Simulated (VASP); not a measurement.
# Li3Pt in VASP: a series of runs, part 2 of 2

VASP 6.6.1. Earlier steps stand in the parts before.

## 3. Single point, PBEsol

This run uses another cell than the first one, of 13.37 Å³/atom.

The input, INCAR:

```
ALGO = Normal
EDIFF = 1E-6
ENCUT = 520
GGA = PS
ISIF = 2
ISMEAR = 1
LASPH = True
LCHARG = False
LREAL = False
LWAVE = False
NBANDS = 18
NELM = 80
PREC = Accurate
SIGMA = 0.2
```

The input, KPOINTS:

```
k-points
0
Gamma
  10 10 10
```

The input, POSCAR:

```
Li3Pt
1.0
    0.0000000000      3.0074060000      2.9572825667
    3.0074060000      0.0000000000      2.9572825667
    3.0074060000      3.0074060000      0.0000000000
Li Pt
3 1
Direct
    0.2500000000      0.2500000000      0.2500000000
    0.7500000000      0.7500000000      0.7500000000
    0.5000000000      0.5000000000      0.5000000000
    0.0000000000      0.0000000000      0.0000000000
```

Potentials or basis: VASP PAW PBE potentials, release 64 (Li_sv, Pt).

Run with:

```
cat potpaw_PBE.64/Li_sv/POTCAR potpaw_PBE.64/Pt/POTCAR > POTCAR
mpirun -np 1 vasp_std > vasp.out
```

OUTCAR:

```text
EDIFF = 1E-6
   ENCUT = 520
   GGA = PS
   ISIF = 2
   ISMEAR = 1
   LASPH = True
   LREAL = False
   NELM = 80
   PREC = Accurate

 ion  position               nearest neighbor table
   1  0.250  0.250  0.250-   3 2.59   4 2.59   4 2.59   4 2.59   4 2.59   3 2.59   3 2.59   3 2.59

   2  0.750  0.750  0.750-   3 2.59   4 2.59   3 2.59   3 2.59   3 2.59   4 2.59   4 2.59   4 2.59

   3  0.500  0.500  0.500-   1 2.59   2 2.59   1 2.59   1 2.59   1 2.59   2 2.59   2 2.59   2 2.59
                             4 2.96   4 2.96   4 3.01   4 3.01   4 3.01   4 3.01
   4  0.000  0.000  0.000-   1 2.59   2 2.59   2 2.59   2 2.59   2 2.59   1 2.59   1 2.59   1 2.59
                             3 2.96   3 2.96   3 3.01   3 3.01   3 3.01   3 3.01

  LATTYP: Found a body centered tetragonal cell.
 ALAT       =     4.2531143528
 C/A-ratio  =     1.3906433363

  Lattice vectors:

 A1 = (   0.0000000000,  -3.0074060000,  -2.9572825667)
 A2 = (   0.0000000000,   3.0074060000,  -2.9572825667)
 A3 = (   3.0074060000,   0.0000000000,   2.9572825667)

Analysis of symmetry for initial positions (statically):
=====================================================================
 Subroutine PRICEL returns:
 Original cell was already a primitive cell.

 Routine SETGRP: Setting up the symmetry group for a
 body centered tetragonal supercell.

 Subroutine GETGRP returns: Found 16 space group operations
 (whereof 16 operations were pure point group operations)
 out of a pool of 16 trial point group operations.

The static configuration has the point symmetry D_4h.

Analysis of symmetry for dynamics (positions and initial velocities):
=====================================================================
 Subroutine PRICEL returns:
 Original cell was already a primitive cell.

 Routine SETGRP: Setting up the symmetry group for a
 body centered tetragonal supercell.

[... 120 lines left out ...]
   NUPDOWN=      -1.0000    fix difference up-down
   EMIN   =  10.00;   EMAX   =-10.00  energy-range for DOS
   EFERMI =   0.00;   METHOD = LEGACY
   ISMEAR =     1;   SIGMA  =   0.20  broadening in eV -4-tet -1-fermi 0-gaus
   EFERMI_NEDOS =   21; number of points for ismear=-14 and -15
   IALGO  =     38    algorithm
   IMIX   =      4    mixing-type and parameters
     AMIX     =   0.40;   BMIX     =  1.00
     AMIX_MAG =   1.60;   BMIX_MAG =  1.00
  volume/ion in A,a.u.               =      13.37        90.25
  Fermi-wavevector in a.u.,A,eV,Ry     =   1.159374  2.190900 18.288258  1.344149
  Thomas-Fermi vector in A             =   2.295968
   LORBIT       =      0    0 simple, 1 ext, 2 COOP (PROOUT), +10 PAW based schemes
   GGA     = PS    functional components
   LHFCALC =     F    Hartree Fock is set to
   AEXX    =    0.0000 exact exchange contribution
   IVDW    =     0    specifies the selected vdW correction
   LEPSILON=     F    determine dielectric tensor
   LRPA    =     F    only Hartree local field effects (RPA)
 non-spin polarized calculation
 Methfessel and Paxton  Order N= 1 SIGMA  =   0.20
  energy-cutoff  :      520.00
  volume of cell :       53.49
 maximum number of plane-waves:      1452
   NGX = 15   NGY = 15   NGZ = 15

 number of electron      19.0000024 magnetization

 Free energy of the ion-electron system (eV)
  ---------------------------------------------------
  ext. energy  EPLUGINS =         0.00000000
  ---------------------------------------------------
  free energy    TOTEN  =       -14.27419599 eV

  energy without entropy =      -14.27490149  energy(sigma->0) =      -14.27443116

 E-fermi :   4.1007     XC(G=0):  -9.7878

 val. band max:        4.0474240569   @ k =  -0.3000   0.5000   0.2000
 cond. band min:       4.1316923985   @ k =  -0.4000   0.2000   0.4000
 fundamental gap:      0.0842683417
 Fermi energy:         4.1006803614

 k-point     1 :       0.0000    0.0000    0.0000
  band No.  band energies     occupation
      1     -41.1024      2.00000
      2     -40.3870      2.00000
      3     -40.3615      2.00000
      4      -1.4989      2.00000
      5       1.2554      2.00000
      6       1.2554      2.00000
[... 481 lines left out ...]
      5       1.3453      2.00000
      6       1.4836      2.00000
[... 10 lines left out ...]
     17      17.2168      0.00000
     18      17.5902      0.00000

 [... further k-points ...]
[... 5 lines left out ...]
  --------------------------------------------------------------------------------------
  -------------------------------------------------------------------------------------
  Total        0.1518440      0.1518440      0.2079606      0.0000000     -0.0000000     -0.0000000
  in kB        4.5477992      4.5477992      6.2285168      0.0000000     -0.0000000     -0.0000000
  external PRESSURE =       5.1080384 kB  Pullay stress =       0.0000000 kB

 VOLUME and BASIS-vectors are now :
 -----------------------------------------------------------------------------
  energy-cutoff  :      520.00
  volume of cell :       53.49
      direct lattice vectors                 reciprocal lattice vectors
     0.000000000  3.007406000  2.957282567    -0.166256235  0.166256235  0.169074138
     3.007406000  0.000000000  2.957282567     0.166256235 -0.166256235  0.169074138
     3.007406000  3.007406000  0.000000000     0.166256235  0.166256235 -0.169074138

 POSITION                                       TOTAL-FORCE (eV/Angst)
 -----------------------------------------------------------------------------------
      1.50370      1.50370      1.47864        -0.000000     -0.000000      0.000000
      4.51111      4.51111      4.43592         0.000000      0.000000     -0.000000
      3.00741      3.00741      2.95728        -0.000000      0.000000     -0.000000
      0.00000      0.00000      0.00000        -0.000000      0.000000     -0.000000
 -----------------------------------------------------------------------------------
    total drift:                                0.000000     -0.000000      0.000000

  FREE ENERGIE OF THE ION-ELECTRON SYSTEM (eV)
  ---------------------------------------------------
  free  energy   TOTEN  =       -14.2741959906 eV

  energy  without entropy=      -14.2749014888  energy(sigma->0) =      -14.27443116
```

OSZICAR:

```text
N       E                     dE             d eps       ncg     rms          rms(c)
DAV:   1     0.979438586808E+02    0.97944E+02   -0.82281E+03  3712   0.107E+03
DAV:   2    -0.281995703997E+01   -0.10076E+03   -0.93685E+02  4118   0.253E+02
DAV:   3    -0.145495373524E+02   -0.11730E+02   -0.11504E+02  6832   0.537E+01
DAV:   4    -0.147866414404E+02   -0.23710E+00   -0.23652E+00  4702   0.111E+01
DAV:   5    -0.147922992347E+02   -0.56578E-02   -0.56568E-02  5492   0.139E+00    0.562E+00
DAV:   6    -0.143987425513E+02    0.39356E+00   -0.20537E+00  3928   0.998E+00    0.154E+00
DAV:   7    -0.142878153453E+02    0.11093E+00   -0.21122E-01  3960   0.352E+00    0.974E-01
DAV:   8    -0.142749356430E+02    0.12880E-01   -0.22647E-02  5188   0.892E-01    0.246E-01
DAV:   9    -0.142741313696E+02    0.80427E-03   -0.91699E-03  4780   0.617E-01    0.101E-01
DAV:  10    -0.142741852711E+02   -0.53901E-04   -0.15763E-04  4564   0.866E-02    0.363E-02
DAV:  11    -0.142741959069E+02   -0.10636E-04   -0.45112E-05  4986   0.462E-02    0.452E-03
DAV:  12    -0.142741959906E+02   -0.83713E-07   -0.11845E-06  4456   0.850E-03
   1 F= -.14274196E+02 E0= -.14274431E+02  d E =0.705498E-03
```

It took 52 s on 1 thread of Intel Xeon Platinum 8488C (Sapphire Rapids), shared host; peak memory 0.24 GiB.

What came out:

* Free energy: -14.2742 eV
* Band gap on the k mesh: zero (an odd number of electrons rules out a gap without spin polarisation)

Caveat: the cutoff is under 1.25 times the usual one of these potentials, so pressure, stress and relaxed cells hold a basis-set (Pulay) error; the PAW data sets were made with another functional, which shifts forces and pressure a little; spin-orbit coupling is left out, which moves the levels of the heavy elements.

## 4. Single point, PBEsol

This run uses another cell than the first one, of 13.83 Å³/atom.

The input, INCAR:

```
SYSTEM = Li3Pt
  PREC = Accurate
  ENCUT = 520
  EDIFF = 1E-6
  ISMEAR = 1
  SIGMA = 0.2
  LREAL = .FALSE.
  LASPH = .TRUE.
  NELM = 60
  ALGO = Normal
  ISIF = 2
  LWAVE = .FALSE.
  LCHARG = .TRUE.
  GGA = PS
  LELF = .TRUE.
  LVHAR = .TRUE.
  NBANDS = 18
```

The input, KPOINTS:

```
Automatic mesh
0
G
  10 10 10
  0 0 0
```

POSCAR, as its differences from that of step 3:

```diff
@@ -2,4 +2,4 @@
 1.0
-    0.0000000000      3.0074060000      2.9572825667
-    3.0074060000      0.0000000000      2.9572825667
+    0.0000000000      3.0074060000      3.0575294333
+    3.0074060000      0.0000000000      3.0575294333
     3.0074060000      3.0074060000      0.0000000000
```

Run with:

```
cat potpaw_PBE.64/Li_sv/POTCAR potpaw_PBE.64/Pt/POTCAR > POTCAR
mpirun -np 1 vasp_std > vasp.out
```

Wall time 56 s (1 thread of Intel Xeon Platinum 8488C (Sapphire Rapids), shared host); peak memory 0.24 GiB.

It converged, with:

```
Free energy            : -14.2730 eV
Band gap on the k mesh : zero (an odd number of electrons rules out a gap without spin polarisation)
```

Levels at points of the mesh, in eV from the Fermi level:
```tsv
k point	band 5	band 6	band 7	band 8	band 9	band 10	band 11	band 12	band 13	band 14
(0.00, 0.00, 0.00)	-2.75	-2.73	-2.73	-2.08	-2.05	4.90	4.90	4.93	7.50	7.50
(0.50, 0.00, 0.00)	-2.74	-2.70	-1.87	-1.85	-1.67	-1.58	3.88	4.03	5.91	6.04
(0.50, 0.50, 0.00)	-2.67	-1.84	-1.84	-1.79	-1.53	-0.84	0.67	0.67	5.81	8.40
(0.50, 0.00, 0.50)	-2.67	-1.86	-1.81	-1.79	-1.49	-0.75	0.56	0.57	5.70	8.25
```

Caveat: the cutoff is under 1.25 times the usual one of these potentials, so pressure, stress and relaxed cells hold a basis-set (Pulay) error; the PAW data sets were made with another functional, which shifts forces and pressure a little; spin-orbit coupling is left out, which moves the levels of the heavy elements.

## 5. Single point, PBEsol

This run uses another cell than the first one, of 14.05 Å³/atom.

The input, INCAR:

```
PREC     = Accurate       # precision mode
ENCUT    = 520            # plane-wave cutoff, eV
EDIFF    = 1E-6           # SCF threshold, eV
ISMEAR   = 1              # smearing method
SIGMA    = 0.2            # smearing width, eV
LREAL    = False          # projectors in reciprocal space
LASPH    = True           # aspherical terms in the spheres
NELM     = 80             # most SCF steps
ALGO     = Normal         # electronic algorithm
ISIF     = 2              # what is computed and relaxed
LWAVE    = False          # write WAVECAR
LCHARG   = True           # write CHGCAR
GGA      = PS             # functional
LELF     = True           # ELF
LVHAR    = True         
NBANDS   = 18             # bands
```

The input, KPOINTS:

```
Automatic mesh
0
Gamma
  10 10 10
```

POSCAR, as its differences from that of step 4:

```diff
@@ -2,4 +2,4 @@
 1.0
-    0.0000000000      3.0074060000      3.0575294333
-    3.0074060000      0.0000000000      3.0575294333
+    0.0000000000      3.0074060000      3.1076528667
+    3.0074060000      0.0000000000      3.1076528667
     3.0074060000      3.0074060000      0.0000000000
```

Run with:

```
cat potpaw_PBE.64/Li_sv/POTCAR potpaw_PBE.64/Pt/POTCAR > POTCAR
mpirun -np 1 vasp_std > vasp.out
```

Wall time 52 s (1 thread of Intel Xeon Platinum 8488C (Sapphire Rapids), shared host); peak memory 0.24 GiB.

The run converged. Its results:

* Free energy: -14.2653 eV
* Band gap on the k mesh: zero (an odd number of electrons rules out a gap without spin polarisation)

Levels at points of the mesh, in eV from the Fermi level:
| k point | band 6 | band 7 | band 8 | band 9 | band 10 | band 11 | band 12 | band 13 |
| --- | --- | --- | --- | --- | --- | --- | --- | --- |
| (0.00, 0.00, 0.00) | -2.67 | -2.67 | -2.06 | -2.01 | 4.86 | 4.86 | 4.91 | 7.35 |
| (0.50, 0.00, 0.00) | -2.64 | -1.86 | -1.81 | -1.65 | -1.56 | 3.78 | 4.08 | 5.76 |
| (0.50, 0.50, 0.00) | -1.82 | -1.82 | -1.77 | -1.54 | -0.89 | 0.76 | 0.76 | 5.78 |
| (0.50, 0.00, 0.50) | -1.85 | -1.77 | -1.76 | -1.47 | -0.71 | 0.55 | 0.56 | 5.56 |

Caveat: the cutoff is under 1.25 times the usual one of these potentials, so pressure, stress and relaxed cells hold a basis-set (Pulay) error; the PAW data sets were made with another functional, which shifts forces and pressure a little; spin-orbit coupling is left out, which moves the levels of the heavy elements.

## 6. Single point, PBEsol

This run uses another cell than the first one, of 14.28 Å³/atom.

The input, INCAR:

```
SYSTEM = Li3Pt
ALGO = Normal ; EDIFF = 1E-6
ENCUT = 520 ; GGA = PS
ISIF = 2 ; ISMEAR = 1
LASPH = .TRUE. ; LCHARG = .FALSE.
LREAL = .FALSE. ; LWAVE = .FALSE.
NBANDS = 18 ; NELM = 80
PREC = Accurate ; SIGMA = 0.2
```

The input, KPOINTS:

```
k-points
0
G
  10 10 10
  0 0 0
```

POSCAR, as its differences from that of step 5:

```diff
@@ -2,4 +2,4 @@
 1.0
-    0.0000000000      3.0074060000      3.1076528667
-    3.0074060000      0.0000000000      3.1076528667
+    0.0000000000      3.0074060000      3.1577763000
+    3.0074060000      0.0000000000      3.1577763000
     3.0074060000      3.0074060000      0.0000000000
```

Potentials or basis: VASP PAW PBE potentials, release 64 (Li_sv, Pt).

Run with:

```
cat potpaw_PBE.64/Li_sv/POTCAR potpaw_PBE.64/Pt/POTCAR > POTCAR
mpirun -np 1 vasp_std > vasp.out
```

OUTCAR:

```text
SYSTEM = Li3Pt
   EDIFF = 1E-6
   ENCUT = 520
   GGA = PS
   ISIF = 2
   ISMEAR = 1
   LASPH = .TRUE.
   LREAL = .FALSE.
   NELM = 80
   PREC = Accurate

 ion  position               nearest neighbor table
   1  0.250  0.250  0.250-   4 2.65   4 2.65   4 2.65   4 2.65
   2  0.750  0.750  0.750-   4 2.65   4 2.65   4 2.65   4 2.65
   3  0.500  0.500  0.500-   4 3.01   4 3.01   4 3.01   4 3.01
   4  0.000  0.000  0.000-   1 2.65   2 2.65   2 2.65   2 2.65   2 2.65   1 2.65   1 2.65   1 2.65
                             3 3.01   3 3.01   3 3.01   3 3.01
[... 698 lines left out ...]
     18      16.3827      0.00000

 [... further k-points ...]
[... 5 lines left out ...]
  --------------------------------------------------------------------------------------
  -------------------------------------------------------------------------------------
  Total       -0.8640028     -0.8640028     -0.9364599      0.0000000     -0.0000000     -0.0000000
  in kB      -24.2342885    -24.2342885    -26.2666259      0.0000000     -0.0000000     -0.0000000
  external PRESSURE =     -24.9117343 kB  Pullay stress =       0.0000000 kB

 VOLUME and BASIS-vectors are now :
 -----------------------------------------------------------------------------
  energy-cutoff  :      520.00
  volume of cell :       57.12
      direct lattice vectors                 reciprocal lattice vectors
     0.000000000  3.007406000  3.157776300    -0.166256235  0.166256235  0.158339272
     3.007406000  0.000000000  3.157776300     0.166256235 -0.166256235  0.158339272
     3.007406000  3.007406000  0.000000000     0.166256235  0.166256235 -0.158339272

 POSITION                                       TOTAL-FORCE (eV/Angst)
 -----------------------------------------------------------------------------------
      1.50370      1.50370      1.57889        -0.000000     -0.000000     -0.000000
      4.51111      4.51111      4.73666         0.000000      0.000000      0.000000
      3.00741      3.00741      3.15778        -0.000000     -0.000000      0.000000
      0.00000      0.00000      0.00000        -0.000000     -0.000000      0.000000
 -----------------------------------------------------------------------------------
    total drift:                                0.000000     -0.000000      0.000000

  FREE ENERGIE OF THE ION-ELECTRON SYSTEM (eV)
  ---------------------------------------------------
  free  energy   TOTEN  =       -14.2534849752 eV

  energy  without entropy=      -14.2542827585  energy(sigma->0) =      -14.25375090
```

Run time: 52 s. Hardware: 1 thread of Intel Xeon Platinum 8488C (Sapphire Rapids), shared host; peak memory 0.24 GiB.

What came out:

| Quantity | Value |
| --- | --- |
| Free energy | -14.2535 eV |
| Band gap on the k mesh | zero (an odd number of electrons rules out a gap without spin polarisation) |

Levels at points of the mesh, in eV from the Fermi level:
```csv
k point,band 6,band 7,band 8,band 9,band 10,band 11,band 12,band 13
"(0.00, 0.00, 0.00)",-2.61,-2.61,-2.04,-1.96,4.82,4.82,4.90,7.00
"(0.50, 0.00, 0.00)",-2.57,-1.84,-1.78,-1.62,-1.54,3.68,4.13,5.62
"(0.50, 0.50, 0.00)",-1.79,-1.79,-1.74,-1.54,-0.93,0.84,0.84,5.75
"(0.50, 0.00, 0.50)",-1.84,-1.75,-1.71,-1.43,-0.66,0.53,0.55,5.43
```

Caveat: the cutoff is under 1.25 times the usual one of these potentials, so pressure, stress and relaxed cells hold a basis-set (Pulay) error; the PAW data sets were made with another functional, which shifts forces and pressure a little; spin-orbit coupling is left out, which moves the levels of the heavy elements.

## 7. Summary

```tsv
cell	gap on the mesh (eV)
a = 4.253 Å, angles 60.0°, 4 atoms	none
a = 4.218, b = 4.218, c = 4.253 Å, angles 59.7, 59.7, 60.6°, 4 atoms	none
a = 4.289, b = 4.289, c = 4.253 Å, angles 60.3, 60.3, 59.5°, 4 atoms	none
a = 4.325, b = 4.325, c = 4.253 Å, angles 60.5, 60.5, 58.9°, 4 atoms	none
a = 4.361, b = 4.361, c = 4.253 Å, angles 60.8, 60.8, 58.4°, 4 atoms	none
```

Alike in all rows: task single point; level PBEsol; potentials or basis VASP PAW PBE potentials, release 64 (Li_sv, Pt); no spin polarisation; k mesh 10 × 10 × 10; cutoff (eV) 520; smearing methfessel-paxton 0.2 eV.

Caveats: the cutoff is under 1.25 times the usual one of these potentials, so pressure, stress and relaxed cells hold a basis-set (Pulay) error; the PAW data sets were made with another functional, which shifts forces and pressure a little; spin-orbit coupling is left out, which moves the levels of the heavy elements.

Total energies depend on the potentials used, so only differences within one code and one set of settings carry meaning.
